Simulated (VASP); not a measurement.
# Na (P6_3/mmc) in VASP: notebook

The runs below take Na through single point, relaxation of cell and atoms, with PBEsol+D3(BJ).

All numbers are computed with VASP 6.6.1; they aren't measurements. Logs are shortened: lines on timing, memory, paths and dates and some standing lists are left out, and cuts for length are marked.

## Step 1: The cell of the first run

The structure is hexagonal, space group P6_3/mmc (No. 194). Conventional cell: a = 3.596 Å, b = 3.596 Å, c = 5.906 Å, α = 90.00°, β = 90.00°, γ = 120.00°. Within 4.7 Å of Na (site symmetry -6m2) lie 12 Na at 3.60 to 3.61 Å.

This isn't the form of Na at room conditions, which is bcc.

## Step 2: Single point, PBEsol+D3(BJ)

The input, INCAR:

```
PREC = Accurate ; ENCUT = 520
EDIFF = 1E-6 ; ISMEAR = 0
SIGMA = 0.1 ; LREAL = False
LASPH = True ; NELM = 60
ALGO = Normal ; ISIF = 2
LWAVE = False ; LCHARG = False
GGA = PS ; IVDW = 12
NBANDS = 14
```

The input, KPOINTS:

```
regular mesh
0
Gamma
  12 12 6
```

The input, POSCAR:

```
Na
1.0
    3.5958550439      0.0000000000      0.0000000000
   -1.7979275219      3.1141018163      0.0000000000
    0.0000000000      0.0000000000      5.9059824124
Na
2
Direct
    0.3333333333      0.6666666667      0.2500000000
    0.6666666667      0.3333333333      0.7500000000
```

Potentials or basis: VASP PAW PBE potentials, release 64 (Na_pv).

Run with:

```console
cat potpaw_PBE.64/Na_pv/POTCAR > POTCAR
mpirun -np 1 vasp_std > vasp.out
```

OUTCAR:

```text
PREC = Accurate
   ENCUT = 520
   EDIFF = 1E-6
   ISMEAR = 0
   LREAL = False
   LASPH = True
   NELM = 60
   ISIF = 2
   GGA = PS
   IVDW = 12
 IVDW          = 12

 ion  position               nearest neighbor table
   1  0.333  0.667  0.250-
   2  0.667  0.333  0.750-

  LATTYP: Found a hexagonal cell.
 ALAT       =     3.5958550439
 C/A-ratio  =     1.6424417393

  Lattice vectors:

 A1 = (   3.5958550439,   0.0000000000,   0.0000000000)
 A2 = (  -1.7979275219,   3.1141018163,   0.0000000000)
 A3 = (   0.0000000000,   0.0000000000,   5.9059824124)

Analysis of symmetry for initial positions (statically):
=====================================================================
 Subroutine PRICEL returns:
 Original cell was already a primitive cell.

 Routine SETGRP: Setting up the symmetry group for a
 hexagonal supercell.

 Subroutine GETGRP returns: Found 24 space group operations
 (whereof 12 operations were pure point group operations)
 out of a pool of 24 trial point group operations.

The static configuration has the point symmetry D_3d.
 The point group associated with its full space group is D_6h.

Analysis of symmetry for dynamics (positions and initial velocities):
=====================================================================
 Subroutine PRICEL returns:
 Original cell was already a primitive cell.

 Routine SETGRP: Setting up the symmetry group for a
 hexagonal supercell.

 Subroutine GETGRP returns: Found 24 space group operations
 (whereof 12 operations were pure point group operations)
 out of a pool of 24 trial point group operations.

The dynamic configuration has the point symmetry D_3d.
 The point group associated with its full space group is D_6h.

 Subroutine INISYM returns: Found 24 space group operations
 (whereof 12 operations are pure point group operations),
 and found     1 'primitive' translations

----------------------------------------------------------------------------------------

                                     Primitive cell

  volume of cell :      66.1344

  direct lattice vectors                    reciprocal lattice vectors
     3.595855044  0.000000000  0.000000000     0.278097973  0.160559940  0.000000000
    -1.797927522  3.114101816  0.000000000     0.000000000  0.321119879  0.000000000
     0.000000000  0.000000000  5.905982412     0.000000000  0.000000000  0.169319840

  length of vectors
     3.595855044  3.595855044  5.905982412     0.321119879  0.321119879  0.169319840

  position of ions in fractional coordinates (direct lattice)
     0.333333333  0.666666667  0.250000000
     0.666666667  0.333333333  0.750000000

  ion indices of the primitive-cell ions
   primitive index   ion index
                 1           1
                 2           2

----------------------------------------------------------------------------------------

 KPOINTS: regular mesh

Automatic generation of k-mesh.
 Grid dimensions read from file:
 generate k-points for:   12   12    6

 Generating k-lattice:

  Cartesian coordinates                     Fractional coordinates (reciprocal lattice)
     0.023174831  0.013379995  0.000000000     0.083333333  0.000000000  0.000000000
     0.000000000  0.026759990  0.000000000     0.000000000  0.083333333  0.000000000
     0.000000000  0.000000000  0.028219973     0.000000000  0.000000000  0.166666667

  Length of vectors
     0.026759990  0.026759990  0.028219973

  Shift w.r.t. Gamma in fractional coordinates (k-lattice)
     0.000000000  0.000000000  0.000000000

 Subroutine IBZKPT returns following result:
 ===========================================

 Found     76 irreducible k-points:

 Following reciprocal coordinates:
            Coordinates               Weight
  0.000000  0.000000  0.000000      1.000000
  0.083333 -0.000000  0.000000      6.000000
  0.166667  0.000000  0.000000      6.000000
  0.250000  0.000000  0.000000      6.000000
  0.333333  0.000000  0.000000      6.000000
  0.416667 -0.000000  0.000000      6.000000
[... 16 lines left out ...]
  0.250000  0.000000  0.166667     12.000000
  0.333333  0.000000  0.166667     12.000000
 [... further k-points ...]
   k-points           NKPTS =     76   k-points in BZ     NKDIM =     76   number of bands    NBANDS=     14
   number of dos      NEDOS =    301   number of ions     NIONS =      2
   total plane-waves  NPLWV =  37632
   dimension x,y,z NGX =    28 NGY =   28 NGZ =   48
   dimension x,y,z NGXF=    56 NGYF=   56 NGZF=   96
   ions per type =               2
   NGX,Y,Z   is equivalent  to a cutoff of  12.95, 12.95, 13.51 a.u.
   NGXF,Y,Z  is equivalent  to a cutoff of  25.89, 25.89, 27.02 a.u.
 SYSTEM =  unknown system
   PREC   = accura    normal or accurate (medium, high low for compatibility)
   ISTART =      0    job   : 0-new  1-cont  2-samecut
   ICHARG =      2    charge: 1-file 2-atom 10-const
   ISPIN  =      1    spin polarized calculation?
   LNONCOLLINEAR =      F non collinear calculations
   LSORBIT =      F    spin-orbit coupling
   LASPH  =      T    aspherical Exc in radial PAW
   ENCUT  =  520.0 eV  38.22 Ry    6.18 a.u.   6.69  6.69 10.98*2*pi/ulx,y,z
   NELM   =     60;   NELMIN=  2; NELMDL= -5     # of ELM steps
   EDIFF  = 0.1E-05   stopping-criterion for ELM
   LREAL  =      F    real-space projection
[... 7 lines left out ...]
   TEBEG  =    0.0;   TEEND  =   0.0 temperature during run
   PSTRESS=    0.0 pullay stress
   NELECT =      14.0000    total number of electrons
   NUPDOWN=      -1.0000    fix difference up-down
   EMIN   =  10.00;   EMAX   =-10.00  energy-range for DOS
   EFERMI =   0.00;   METHOD = LEGACY
   ISMEAR =     0;   SIGMA  =   0.10  broadening in eV -4-tet -1-fermi 0-gaus
   EFERMI_NEDOS =   21; number of points for ismear=-14 and -15
   IALGO  =     38    algorithm
   IMIX   =      4    mixing-type and parameters
     AMIX     =   0.40;   BMIX     =  1.00
     AMIX_MAG =   1.60;   BMIX_MAG =  1.00
  volume/ion in A,a.u.               =      33.07       223.15
  Fermi-wavevector in a.u.,A,eV,Ry     =   0.975682  1.843772 12.952149  0.951956
  Thomas-Fermi vector in A             =   2.106241
   LORBIT       =      0    0 simple, 1 ext, 2 COOP (PROOUT), +10 PAW based schemes
   GGA     = PS    functional components
   LHFCALC =     F    Hartree Fock is set to
   AEXX    =    0.0000 exact exchange contribution
   IVDW    =    12    specifies the selected vdW correction
   LEPSILON=     F    determine dielectric tensor
   LRPA    =     F    only Hartree local field effects (RPA)
 non-spin polarized calculation
 Gauss-broadening in eV      SIGMA  =   0.10
  energy-cutoff  :      520.00
  volume of cell :       66.13
 maximum number of plane-waves:      1806
 NGX is ok and might be reduce to    28
   NGX = 13   NGY = 13   NGZ = 21

 number of electron      14.0000006 magnetization

 Free energy of the ion-electron system (eV)
  ---------------------------------------------------
  ext. energy  EPLUGINS =         0.00000000
  ---------------------------------------------------
  free energy    TOTEN  =        -2.78675498 eV

  energy without entropy =       -2.78167867  energy(sigma->0) =       -2.78421682

 E-fermi :   0.5844     XC(G=0):  -6.8109

 val. band max:        0.5781682690   @ k =   0.4167   0.0833   0.1667
 cond. band min:       0.6152259137   @ k =   0.3333   0.1667   0.3333
 fundamental gap:      0.0370576447
 Fermi energy:         0.5844031209

 k-point     1 :       0.0000    0.0000    0.0000
  band No.  band energies     occupation
      1     -24.1019      2.00000
      2     -24.0568      2.00000
      3     -24.0568      2.00000
      4     -24.0498      2.00000
      5     -24.0498      2.00000
      6     -24.0493      2.00000
      7      -2.8796      2.00000
      8       1.1777      0.00000
      9       1.6996      0.00000
     10      11.3328      0.00000
     11      11.3329      0.00000
     12      11.7803      0.00000
     13      11.8532      0.00000
     14      11.8532      0.00000

 k-point     2 :       0.0833   -0.0000    0.0000
  band No.  band energies     occupation
      1     -24.1007      2.00000
      2     -24.0595      2.00000
      3     -24.0576      2.00000
      4     -24.0526      2.00000
      5     -24.0502      2.00000
      6     -24.0497      2.00000
      7      -2.7676      2.00000
      8       1.2750      0.00000
      9       1.8075      0.00000
     10       9.5772      0.00000
     11      10.6046      0.00000
     12      11.0369      0.00000
     13      12.5891      0.00000
     14      12.6772      0.00000

 k-point     3 :       0.1667    0.0000    0.0000
  band No.  band energies     occupation
      1     -24.0972      2.00000
      2     -24.0670      2.00000
      3     -24.0602      2.00000
      4     -24.0599      2.00000
      5     -24.0515      2.00000
      6     -24.0510      2.00000
      7      -2.4336      2.00000
      8       1.5674      0.00000
      9       2.1257      0.00000
     10       7.5809      0.00000
     11       9.8261      0.00000
     12       9.9306      0.00000
     13      11.1226      0.00000
     14      12.3731      0.00000
[... 324 lines left out ...]
 k-point    23 :       0.2500    0.0000    0.1667
  band No.  band energies     occupation
      1     -24.0913      2.00000
      2     -24.0756      2.00000
      3     -24.0721      2.00000
      4     -24.0623      2.00000
      5     -24.0543      2.00000
      6     -24.0540      2.00000
      7      -1.7606      2.00000
      8       1.0602      0.00000
      9       3.8040      0.00000
     10       5.8705      0.00000
     11       8.1459      0.00000
     12       9.3102      0.00000
     13       9.6297      0.00000
     14      11.5621      0.00000

 k-point    24 :       0.3333    0.0000    0.1667
  band No.  band energies     occupation
      1     -24.0921      2.00000
      2     -24.0834      2.00000
      3     -24.0788      2.00000
      4     -24.0653      2.00000
      5     -24.0567      2.00000
      6     -24.0560      2.00000
      7      -1.0019      2.00000
      8       1.7633      0.00000
      9       3.8395      0.00000
     10       4.8393      0.00000
     11       6.5799      0.00000
     12       8.6188      0.00000
     13       8.8701      0.00000
     14      10.6972      0.00000

 [... further k-points ...]

------------------------ aborting loop because EDIFF is reached ----------------------------------------

 Edisp (eV)   -0.34787

 E8    (eV) :    -0.2463

  FORCE on cell =-STRESS in cart. coord.  units (eV):
  Direction    XX          YY          ZZ          XY          YZ          ZX
  --------------------------------------------------------------------------------------
  -------------------------------------------------------------------------------------
  Total      -0.00062    -0.00062     0.00290    -0.00000     0.00000     0.00000
  in kB      -0.01502    -0.01502     0.07032    -0.00000     0.00000     0.00000
  external pressure =        0.01 kB  Pullay stress =        0.00 kB

 VOLUME and BASIS-vectors are now :
 -----------------------------------------------------------------------------
  energy-cutoff  :      520.00
  volume of cell :       66.13
      direct lattice vectors                 reciprocal lattice vectors
     3.595855044  0.000000000  0.000000000     0.278097973  0.160559940  0.000000000
    -1.797927522  3.114101816  0.000000000     0.000000000  0.321119879  0.000000000
     0.000000000  0.000000000  5.905982412     0.000000000  0.000000000  0.169319840

 POSITION                                       TOTAL-FORCE (eV/Angst)
 -----------------------------------------------------------------------------------
     -0.00000      2.07607      1.47650        -0.000000      0.000000     -0.000000
      1.79793      1.03803      4.42949         0.000000      0.000000      0.000000
 -----------------------------------------------------------------------------------
    total drift:                               -0.000000      0.000000      0.000000

  FREE ENERGIE OF THE ION-ELECTRON SYSTEM (eV)
  ---------------------------------------------------
  free  energy   TOTEN  =        -3.1346274983 eV

  energy  without entropy=       -3.1295511947  energy(sigma->0) =       -3.13208935
```

Run time: 24 s. Hardware: 1 thread of Intel Xeon 6975P-C (Granite Rapids), shared host; peak memory 0.2 GiB.

What came out:

* Free energy: -3.1346 eV
* Pressure: 0.0 GPa
* Band gap on the k mesh: zero (bands 7 and 8 overlap by 4.64 eV)
* Dispersion energy per atom: -0.174 eV

Levels at points of the mesh, in eV from the Fermi level:
| k point | band 5 | band 6 | band 7 | band 8 | band 9 | band 10 |
| --- | --- | --- | --- | --- | --- | --- |
| (0.00, 0.00, 0.00) | -24.63 | -24.63 | -3.46 | 0.59 | 1.12 | 10.75 |
| (0.50, 0.00, 0.00) | -24.65 | -24.64 | 0.31 | 0.50 | 4.08 | 4.20 |
| (0.00, 0.00, 0.50) | -24.64 | -24.64 | -2.36 | -2.36 | 5.91 | 5.91 |
| (0.50, 0.00, 0.50) | -24.65 | -24.65 | 1.18 | 1.18 | 1.76 | 1.76 |

Caveat: the PAW data sets were made with another functional, which shifts forces and pressure a little.

## Step 3: Relaxation of cell and atoms, PBEsol+D3(BJ)

This run uses another cell than the first one, of 37.81 Å³/atom.

The input, INCAR:

```
SYSTEM = Na
PREC = Accurate
ENCUT = 600
EDIFF = 1E-6
ISMEAR = 0
SIGMA = 0.1
LREAL = .FALSE.
LASPH = .TRUE.
NELM = 100
ALGO = Normal
ISIF = 3
LWAVE = .FALSE.
LCHARG = .FALSE.
GGA = PS
IVDW = 12
IBRION = 2
NSW = 80
EDIFFG = -0.005
```

The input, KPOINTS:

```
regular mesh
0
G
  12 12 6
  0 0 0
```

The input, POSCAR:

```
Na
1.0
    3.7670000000      0.0000000000      0.0000000000
   -1.8835000000      3.2623176961      0.0000000000
    0.0000000000      0.0000000000      6.1540000000
Na
2
Direct
    0.3333333333      0.6666666667      0.2500000000
    0.6666666667      0.3333333333      0.7500000000
```

Potentials or basis: VASP PAW PBE potentials, release 64 (Na_pv).

Run with:

```console
cat potpaw_PBE.64/Na_pv/POTCAR > POTCAR
mpirun -np 1 vasp_std > vasp.out
```

OUTCAR:

```text
SYSTEM = Na
   PREC = Accurate
   ENCUT = 600
   EDIFF = 1E-6
   ISMEAR = 0
   LREAL = .FALSE.
   LASPH = .TRUE.
   NELM = 100
   ISIF = 3
   GGA = PS
   IVDW = 12
   IBRION = 2
   NSW = 80
   EDIFFG = -0.005
 IVDW          = 12

 ion  position               nearest neighbor table
   1  0.333  0.667  0.250-
   2  0.667  0.333  0.750-

  LATTYP: Found a hexagonal cell.
 ALAT       =     3.7670000000
 C/A-ratio  =     1.6336607380

  Lattice vectors:

 A1 = (   3.7670000000,   0.0000000000,   0.0000000000)
 A2 = (  -1.8835000000,   3.2623176961,   0.0000000000)
 A3 = (   0.0000000000,   0.0000000000,   6.1540000000)

Analysis of symmetry for initial positions (statically):
=====================================================================
 Subroutine PRICEL returns:
 Original cell was already a primitive cell.

[... 456 lines left out ...]
  ext. energy  EPLUGINS =         0.00000000
  ---------------------------------------------------
  free energy    TOTEN  =        -2.78827529 eV

  energy without entropy =       -2.78321106  energy(sigma->0) =       -2.78574318

 E-fermi :   0.5835     XC(G=0):  -6.8102

 val. band max:        0.5776985260   @ k =   0.4167   0.0833   0.1667
 cond. band min:       0.6145437846   @ k =   0.3333   0.1667   0.3333
 fundamental gap:      0.0368452586
 Fermi energy:         0.5834938768

 k-point     1 :       0.0000    0.0000    0.0000
  band No.  band energies     occupation
      1     -24.1030      2.00000
      2     -24.0580      2.00000
      3     -24.0580      2.00000
      4     -24.0510      2.00000
      5     -24.0510      2.00000
      6     -24.0505      2.00000
      7      -2.8800      2.00000
      8       1.1750      0.00000
      9       1.6963      0.00000
     10      11.3329      0.00000
     11      11.3329      0.00000
[... 309 lines left out ...]
 k-point    24 :       0.3333    0.0000    0.1667
  band No.  band energies     occupation
      1     -24.0933      2.00000
      2     -24.0846      2.00000
      3     -24.0799      2.00000
      4     -24.0665      2.00000
      5     -24.0578      2.00000
      6     -24.0573      2.00000
      7      -1.0023      2.00000
      8       1.7612      0.00000
      9       3.8384      0.00000
     10       4.8362      0.00000
     11       6.5781      0.00000

 [... further k-points ...]

------------------------ aborting loop because EDIFF is reached ----------------------------------------

 Edisp (eV)   -0.34777

 E8    (eV) :    -0.2462
[... 25 lines left out ...]
  FREE ENERGIE OF THE ION-ELECTRON SYSTEM (eV)
  ---------------------------------------------------
  free  energy   TOTEN  =        -3.1360428229 eV

  energy  without entropy=       -3.1309785964  energy(sigma->0) =       -3.13351071

 reached required accuracy - stopping structural energy minimisation
```

OSZICAR:

```text
N       E                     dE             d eps       ncg     rms          rms(c)
DAV:   1     0.946161268540E+02    0.94616E+02   -0.81955E+03  1672   0.135E+03
DAV:   2     0.611042022939E+00   -0.94005E+02   -0.93514E+02  1684   0.321E+02
[... 55 lines left out ...]
   7 F= -.31360226E+01 E0= -.31334431E+01  d E =-.113072E-04
       N       E                     dE             d eps       ncg     rms          rms(c)
DAV:   1    -0.278844054330E+01   -0.80082E-04   -0.10565E-02  1977   0.139E+00    0.109E-01
DAV:   2    -0.278834455686E+01    0.95986E-04   -0.18888E-04  1744   0.184E-01    0.675E-02
DAV:   3    -0.278827503524E+01    0.69522E-04   -0.20784E-05  1798   0.113E-01    0.266E-03
DAV:   4    -0.278827529091E+01   -0.25567E-06   -0.50853E-06  1429   0.365E-02
   8 F= -.31360428E+01 E0= -.31335107E+01  d E =-.314947E-04
```

CONTCAR:

```text
Na
   1.00000000000000
     3.5958255092154245    0.0000000000000000    0.0000000000000000
    -1.7979127546077123    3.1140762385947283    0.0000000000000000
    -0.0000000000000000   -0.0000000000000000    5.9077795393527497
  Na
     2
Direct
     0.3333333332999970    0.6666666667000030    0.2500000000000000
     0.6666666667000030    0.3333333332999970    0.7500000000000000

  0.00000000E+00  0.00000000E+00  0.00000000E+00
  0.00000000E+00  0.00000000E+00  0.00000000E+00
```

Wall time 2.2 min (1 thread of Intel Xeon 6975P-C (Granite Rapids), shared host); peak memory 0.24 GiB.

What came out:

- Free energy: -3.1360 eV
- Relaxed volume: 33.08 Å³/atom
- Relaxed cell: a = 3.596 Å, b = 3.596 Å, c = 5.908 Å, α = 90.00°, β = 90.00°, γ = 120.00°
- Space group after relaxing (to 0.1 Å): P6_3/mmc (No. 194)
- Energy gained by relaxing: 16.2 meV/atom
- Ionic steps: 8
- Pressure after relaxing: 0.0 GPa
- Band gap on the k mesh: zero (bands 7 and 8 overlap by 4.64 eV)
- Dispersion energy per atom: -0.174 eV

Step by step:
| step | energy change (eV) | largest force (eV/Å) | pressure (GPa) | volume (Å³) |
| --- | --- | --- | --- | --- |
| 1 | 0.0000 | 0.0000 | -0.94 | 75.63 |
| 2 | -0.0132 | 0.0000 | -0.79 | 73.22 |
| 3 | -0.0282 | 0.0000 | -0.40 | 69.23 |
| 4 | -0.0235 | 0.0000 | 0.58 | 61.67 |
| 5 | -0.0324 | 0.0000 | 0.05 | 65.83 |
| 6 | -0.0324 | 0.0000 | -0.05 | 66.18 |
| 7 | -0.0324 | 0.0000 | -0.03 | 66.17 |
| 8 | -0.0324 | 0.0000 | -0.01 | 66.15 |

Final structure:
```
CELL_PARAMETERS angstrom
3.59583 0.00000 0.00000
-1.79791 3.11408 0.00000
0.00000 0.00000 5.90778
ATOMIC_POSITIONS crystal
Na 0.33333 0.66667 0.25000
Na 0.66667 0.33333 0.75000
```

Caveat: the PAW data sets were made with another functional, which shifts forces and pressure a little.

The gap in the log of VASP goes by the Fermi energy; the results here count the filled bands.